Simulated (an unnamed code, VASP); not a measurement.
# AlNi in two plane-wave programs

Wanted: the spread between two codes on one cell, functional and k mesh. The cell is taken from a series of runs on this material, whose earlier steps may have relaxed, scaled, displaced or heated it; both programs get it as it stands.

Method: plane waves, with VASP 6.6.1 beside it; PBEsol, in the unnamed code.

## (1) Starting point

Symmetry: Pm-3m, No. 221, cubic system. Conventional cell: a = 2.890 Å, b = 2.890 Å, c = 2.890 Å, α = 90.00°, β = 90.00°, γ = 90.00°. Nearest to Al lie 8 Ni at 2.50 Å. Ni has 8 Al at 2.50 Å nearest. Farther neighbours are not listed.

## (2) VASP: zone-centre phonons, PBEsol

Second derivatives magnify differences that forces hide, and they need a tight electronic threshold.

Lines of VASP's logs that name or quote its potential files are left out.

File INCAR:

```
SYSTEM = AlNi
PREC = Accurate
ENCUT = 600
EDIFF = 1E-08
NELM = 120
ISMEAR = 1
SIGMA = 0.2
LREAL = .FALSE.
ALGO = Normal
GGA = PS
NBANDS = 12
LASPH = .TRUE.
LORBIT = 11
LWAVE = .FALSE.
LCHARG = .FALSE.
ISIF = 2
IBRION = 8
GGA_COMPAT = .FALSE.
KPAR = 2
```

File POSCAR:

```
AlNi
1.0
    2.8903612093      0.0000000000      0.0000000000
    0.0000000000      2.8903612093      0.0000000000
    0.0000000000      0.0000000000      2.8903612093
Al Ni
1 1
Direct
    0.0000000000      0.0000000000      0.0000000000
    0.5000000000      0.5000000000      0.5000000000
```

File KPOINTS:

```
Automatic mesh
0
Gamma
16 16 16
0 0 0
```

Potentials, in the order of the species: Al and Ni (PBE family, release 64).

On the command line:

```
> mpirun -np 2 vasp_std
```

Numbers of over 12 decimals in the logs are rounded to 6 here.

What it wrote:

```text
[banner, memory and clock lines left out]
running    2 mpi-ranks, on    1 nodes
 distrk:  each k-point on    1 cores,    2 groups
 distr:  one band on    1 cores,    1 groups

 POSCAR found type information on POSCAR AlNi
 POSCAR found :  2 types and       2 ions
|                                                                             |
|               ----> ADVICE to this user running VASP <----                  |
|                                                                             |
|     You enforced a specific xc type in the INCAR file but a different       |
|     [... a line on the potential file left out ...]
|     I HOPE YOU KNOW WHAT YOU ARE DOING!                                     |
|                                                                             |

 LDA part: xc-table for (Slater+PW92), standard interpolation
 POSCAR, INCAR and KPOINTS ok, starting setup
 FFT: planning ... GRIDC
 FFT: planning ... GRID_SOFT
 FFT: planning ... GRID
 WAVECAR not read
 entering main loop
       N       E                     dE             d eps       ncg     rms          rms(c)
DAV:   1     0.423813964619E+02    0.42381E+02   -0.61154E+03  4008   0.127E+03
DAV:   2    -0.114905922763E+02   -0.53872E+02   -0.49729E+02  4044   0.205E+02
DAV:   3    -0.131587333002E+02   -0.16681E+01   -0.16483E+01  4768   0.421E+01
DAV:   4    -0.131824361146E+02   -0.23703E-01   -0.23691E-01  4448   0.449E+00
DAV:   5    -0.131831410060E+02   -0.70489E-03   -0.70488E-03  4744   0.866E-01    0.126E+01
DAV:   6    -0.153306960870E+02   -0.21476E+01   -0.55745E+01  4396   0.117E+02    0.165E+01
DAV:   7    -0.116086190643E+02    0.37221E+01   -0.15906E+01  4436   0.695E+01    0.121E+00
DAV:   8    -0.115912900054E+02    0.17329E-01   -0.40715E-01  4888   0.750E+00    0.985E-01
DAV:   9    -0.115771649097E+02    0.14125E-01   -0.47484E-02  4788   0.309E+00    0.218E-01
DAV:  10    -0.115766064774E+02    0.55843E-03   -0.24384E-03  4852   0.733E-01    0.694E-02
DAV:  11    -0.115766076937E+02   -0.12163E-05   -0.84416E-05  5424   0.853E-02    0.239E-02
DAV:  12    -0.115766065782E+02    0.11155E-05   -0.30619E-06  5476   0.276E-02    0.525E-03
DAV:  13    -0.115766061151E+02    0.46310E-06   -0.27572E-07  5624   0.630E-03    0.188E-03
DAV:  14    -0.115766061130E+02    0.20314E-08   -0.46937E-08  4492   0.182E-03
   1 F= -.11576606E+02 E0= -.11576977E+02  d E =0.111301E-02
 Linear response reoptimize wavefunctions to high precision
DAV:   1    -0.115766061261E+02   -0.13094E-07   -0.29785E-09  2988   0.770E-04
DAV:   2    -0.115766061261E+02   -0.14779E-10   -0.25866E-10  2276   0.167E-04
 Linear response DOF=           2
 Linear response progress:
  Degree of freedom:   1/  2
       N       E                     dE             d eps       ncg     rms          rms(c)
RMM:   1    -0.567426310886E-02   -0.56743E-02    0.31551E-03 21674   0.624E-01
RMM:   2    -0.542497889178E-02    0.24928E-03   -0.12122E-04 14741   0.222E-01    0.573E-02
RMM:   3    -0.541862625605E-02    0.63526E-05   -0.97796E-05 15785   0.782E-02    0.287E-02
RMM:   4    -0.548807718497E-02   -0.69451E-04   -0.40088E-05 15768   0.477E-02    0.595E-03
RMM:   5    -0.549215020092E-02   -0.40730E-05   -0.21688E-06 16030   0.113E-02    0.165E-03
RMM:   6    -0.549254338601E-02   -0.39319E-06   -0.11089E-07 15517   0.296E-03    0.902E-04
RMM:   7    -0.549250326864E-02    0.40117E-07   -0.13734E-08 14813   0.150E-03    0.638E-04
RMM:   8    -0.549240201073E-02    0.10126E-06   -0.37822E-09 16674   0.466E-04    0.221E-04
RMM:   9    -0.549269633162E-02   -0.29432E-06   -0.94492E-10 16803   0.147E-04    0.759E-06
RMM:  10    -0.549266706889E-02    0.29263E-07   -0.11426E-10 17014   0.497E-05    0.947E-06
RMM:  11    -0.549268334361E-02   -0.16275E-07   -0.11699E-10 16866   0.222E-05    0.302E-06
RMM:  12    -0.549268164071E-02    0.17029E-08    0.88211E-11 16875   0.114E-05    0.662E-07
 first order change of Fermi-energy  -0.11495E-03
 force on displaced ion       1 direction 1 :  -5.545   0.000  -0.000
 Linear response progress:
  Degree of freedom:   2/  2
       N       E                     dE             d eps       ncg     rms          rms(c)
RMM:   1    -0.186335519127E+00   -0.18634E+00   -0.99231E-02 14435   0.266E+00
RMM:   2    -0.184990085114E+00    0.13454E-02   -0.16008E-03 14385   0.489E-01    0.127E-01
RMM:   3    -0.184999340686E+00   -0.92556E-05   -0.12183E-04 15365   0.947E-02    0.749E-02
RMM:   4    -0.185411064370E+00   -0.41172E-03   -0.17873E-04 16435   0.104E-01    0.593E-03
RMM:   5    -0.185395179639E+00    0.15885E-04   -0.36769E-06 16585   0.216E-02    0.475E-03
RMM:   6    -0.185386278707E+00    0.89009E-05   -0.34784E-07 14828   0.775E-03    0.263E-03
RMM:   7    -0.185371066112E+00    0.15213E-04   -0.12607E-07 17009   0.307E-03    0.376E-04
RMM:   8    -0.185366777477E+00    0.42886E-05   -0.68591E-09 17414   0.681E-04    0.861E-05
RMM:   9    -0.185365977716E+00    0.79976E-06   -0.58173E-09 16615   0.235E-04    0.336E-05
RMM:  10    -0.185365715438E+00    0.26228E-06   -0.43880E-09 16972   0.121E-04    0.447E-06
RMM:  11    -0.185365739479E+00   -0.24041E-07   -0.46922E-09 17777   0.595E-05    0.235E-06
RMM:  12    -0.185365758938E+00   -0.19459E-07   -0.45765E-09 17780   0.468E-05    0.585E-07
RMM:  13    -0.185365761209E+00   -0.22704E-08   -0.45283E-09 15092   0.432E-05    0.307E-07
 first order change of Fermi-energy   0.25153E-02
 force on displaced ion       2 direction 1 :  -5.565  -0.000   0.000
 Linear response finished
```

From OUTCAR (step 2):

```text
ion  position               nearest neighbor table
   1  0.000  0.000  0.000-   2 2.50   2 2.50   2 2.50   2 2.50   2 2.50   2 2.50   2 2.50   2 2.50

  LATTYP: Found a simple cubic cell.
 ALAT       =     2.8903612093

 Subroutine GETGRP returns: Found 48 space group operations
 (whereof 48 operations were pure point group operations)

The static configuration has the point symmetry O_h .

 Found    165 irreducible k-points:

   k-points           NKPTS =    165   k-points in BZ     NKDIM =    165   number of bands    NBANDS=     12

   dimension x,y,z NGX =    24 NGY =   24 NGZ =   24
   dimension x,y,z NGXF=    48 NGYF=   48 NGZF=   48

   ENCUT  =  600.0 eV  44.10 Ry    6.64 a.u.   5.77  5.77  5.77*2*pi/ulx,y,z

   NELECT =      13.0000    total number of electrons

 k-points in reciprocal lattice and weights: Automatic mesh
   0.00000000  0.00000000  0.00000000       0.000
   0.06250000  0.00000000  0.00000000       0.001
   0.12500000  0.00000000  0.00000000       0.001
   0.18750000  0.00000000  0.00000000       0.001
   0.25000000  0.00000000  0.00000000       0.001
   0.31250000  0.00000000  0.00000000       0.001
   0.37500000  0.00000000  0.00000000       0.001
   0.43750000  0.00000000  0.00000000       0.001
   0.50000000  0.00000000  0.00000000       0.001
[...]
0.50000000  0.50000000  0.43750000       0.001
   0.50000000  0.50000000  0.50000000       0.000

 average (electrostatic) potential at core
       1 -69.9652       2 -81.4297

  Total       -0.7100011     -0.7100011     -0.7100011     -0.0000000     -0.0000000     -0.0000000
  in kB      -47.1100153    -47.1100153    -47.1100153     -0.0000000     -0.0000000     -0.0000000
  external PRESSURE =     -47.1100153 kB  Pullay stress =       0.0000000 kB

  energy-cutoff  :      600.00
  volume of cell :       24.15
      direct lattice vectors                 reciprocal lattice vectors
     2.890361209  0.000000000  0.000000000     0.345977519  0.000000000  0.000000000
     0.000000000  2.890361209  0.000000000     0.000000000  0.345977519  0.000000000
     0.000000000  0.000000000  2.890361209     0.000000000  0.000000000  0.345977519

 POSITION                                       TOTAL-FORCE (eV/Angst)
 -----------------------------------------------------------------------------------
      0.00000      0.00000      0.00000         0.000000      0.000000      0.000000
      1.44518      1.44518      1.44518         0.000000      0.000000      0.000000
 -----------------------------------------------------------------------------------
    total drift:                                0.000000      0.000000     -0.000000

 Eigenvectors and eigenvalues of the dynamical matrix
 ----------------------------------------------------

   1 f  =    8.567256 THz    53.829656 2PiTHz  285.772893 cm-1    35.431307 meV
             X         Y         Z           dx          dy          dz
      0.000000  0.000000  0.000000    -0.827206    0.000000   -0.000000
      1.445181  1.445181  1.445181     0.561898   -0.000000    0.000000

   2 f  =    8.567256 THz    53.829656 2PiTHz  285.772893 cm-1    35.431307 meV
             X         Y         Z           dx          dy          dz
      0.000000  0.000000  0.000000    -0.000000   -0.827206   -0.000000
      1.445181  1.445181  1.445181     0.000000    0.561898    0.000000

   3 f  =    8.567256 THz    53.829656 2PiTHz  285.772893 cm-1    35.431307 meV
             X         Y         Z           dx          dy          dz
      0.000000  0.000000  0.000000    -0.000000   -0.000000    0.827206
      1.445181  1.445181  1.445181     0.000000    0.000000   -0.561898

   4 f/i=    0.007305 THz     0.045898 2PiTHz    0.243663 cm-1     0.030210 meV
             X         Y         Z           dx          dy          dz
      0.000000  0.000000  0.000000    -0.000000    0.561898    0.000000
      1.445181  1.445181  1.445181     0.000000    0.827206    0.000000

   5 f/i=    0.007305 THz     0.045898 2PiTHz    0.243663 cm-1     0.030210 meV
             X         Y         Z           dx          dy          dz
      0.000000  0.000000  0.000000    -0.561898    0.000000    0.000000
      1.445181  1.445181  1.445181    -0.827206   -0.000000    0.000000

   6 f/i=    0.007305 THz     0.045898 2PiTHz    0.243663 cm-1     0.030210 meV
             X         Y         Z           dx          dy          dz
      0.000000  0.000000  0.000000     0.000000    0.000000   -0.561898
      1.445181  1.445181  1.445181    -0.000000    0.000000   -0.827206

 ELASTIC MODULI CONTR FROM IONIC RELAXATION (kBar)
 Direction    XX          YY          ZZ          XY          YZ          ZX
 --------------------------------------------------------------------------------
 XX           0.0000      0.0000      0.0000      0.0000      0.0000      0.0000
 YY           0.0000      0.0000      0.0000      0.0000      0.0000      0.0000
 ZZ           0.0000      0.0000      0.0000      0.0000      0.0000      0.0000
 XY           0.0000      0.0000      0.0000      0.0000      0.0000      0.0000
 YZ           0.0000      0.0000      0.0000      0.0000      0.0000      0.0000
 ZX           0.0000      0.0000      0.0000      0.0000      0.0000      0.0000
 --------------------------------------------------------------------------------
```

This run has no spin polarisation, so a moment on Ni, if there is one, isn't seen. Its electron count is odd, so without a moment it is a metal by construction.

(Part 1 of 2 ends here.)

[Lines on the potential files, build, host, timing and source positions are cut from VASP's logs without a mark.]

[Logs are printed without paths, hosts, clocks, repeated set-up lines and the standing remarks that a program may print on its own settings, such as how far it seeks lower states.]

[Hosts, paths, dates, database ids (printed as entryN), source tags and the programs' standing remarks are cut or masked in the printed files.]

[VASP runs that did not converge can be left out without a line of their own.]
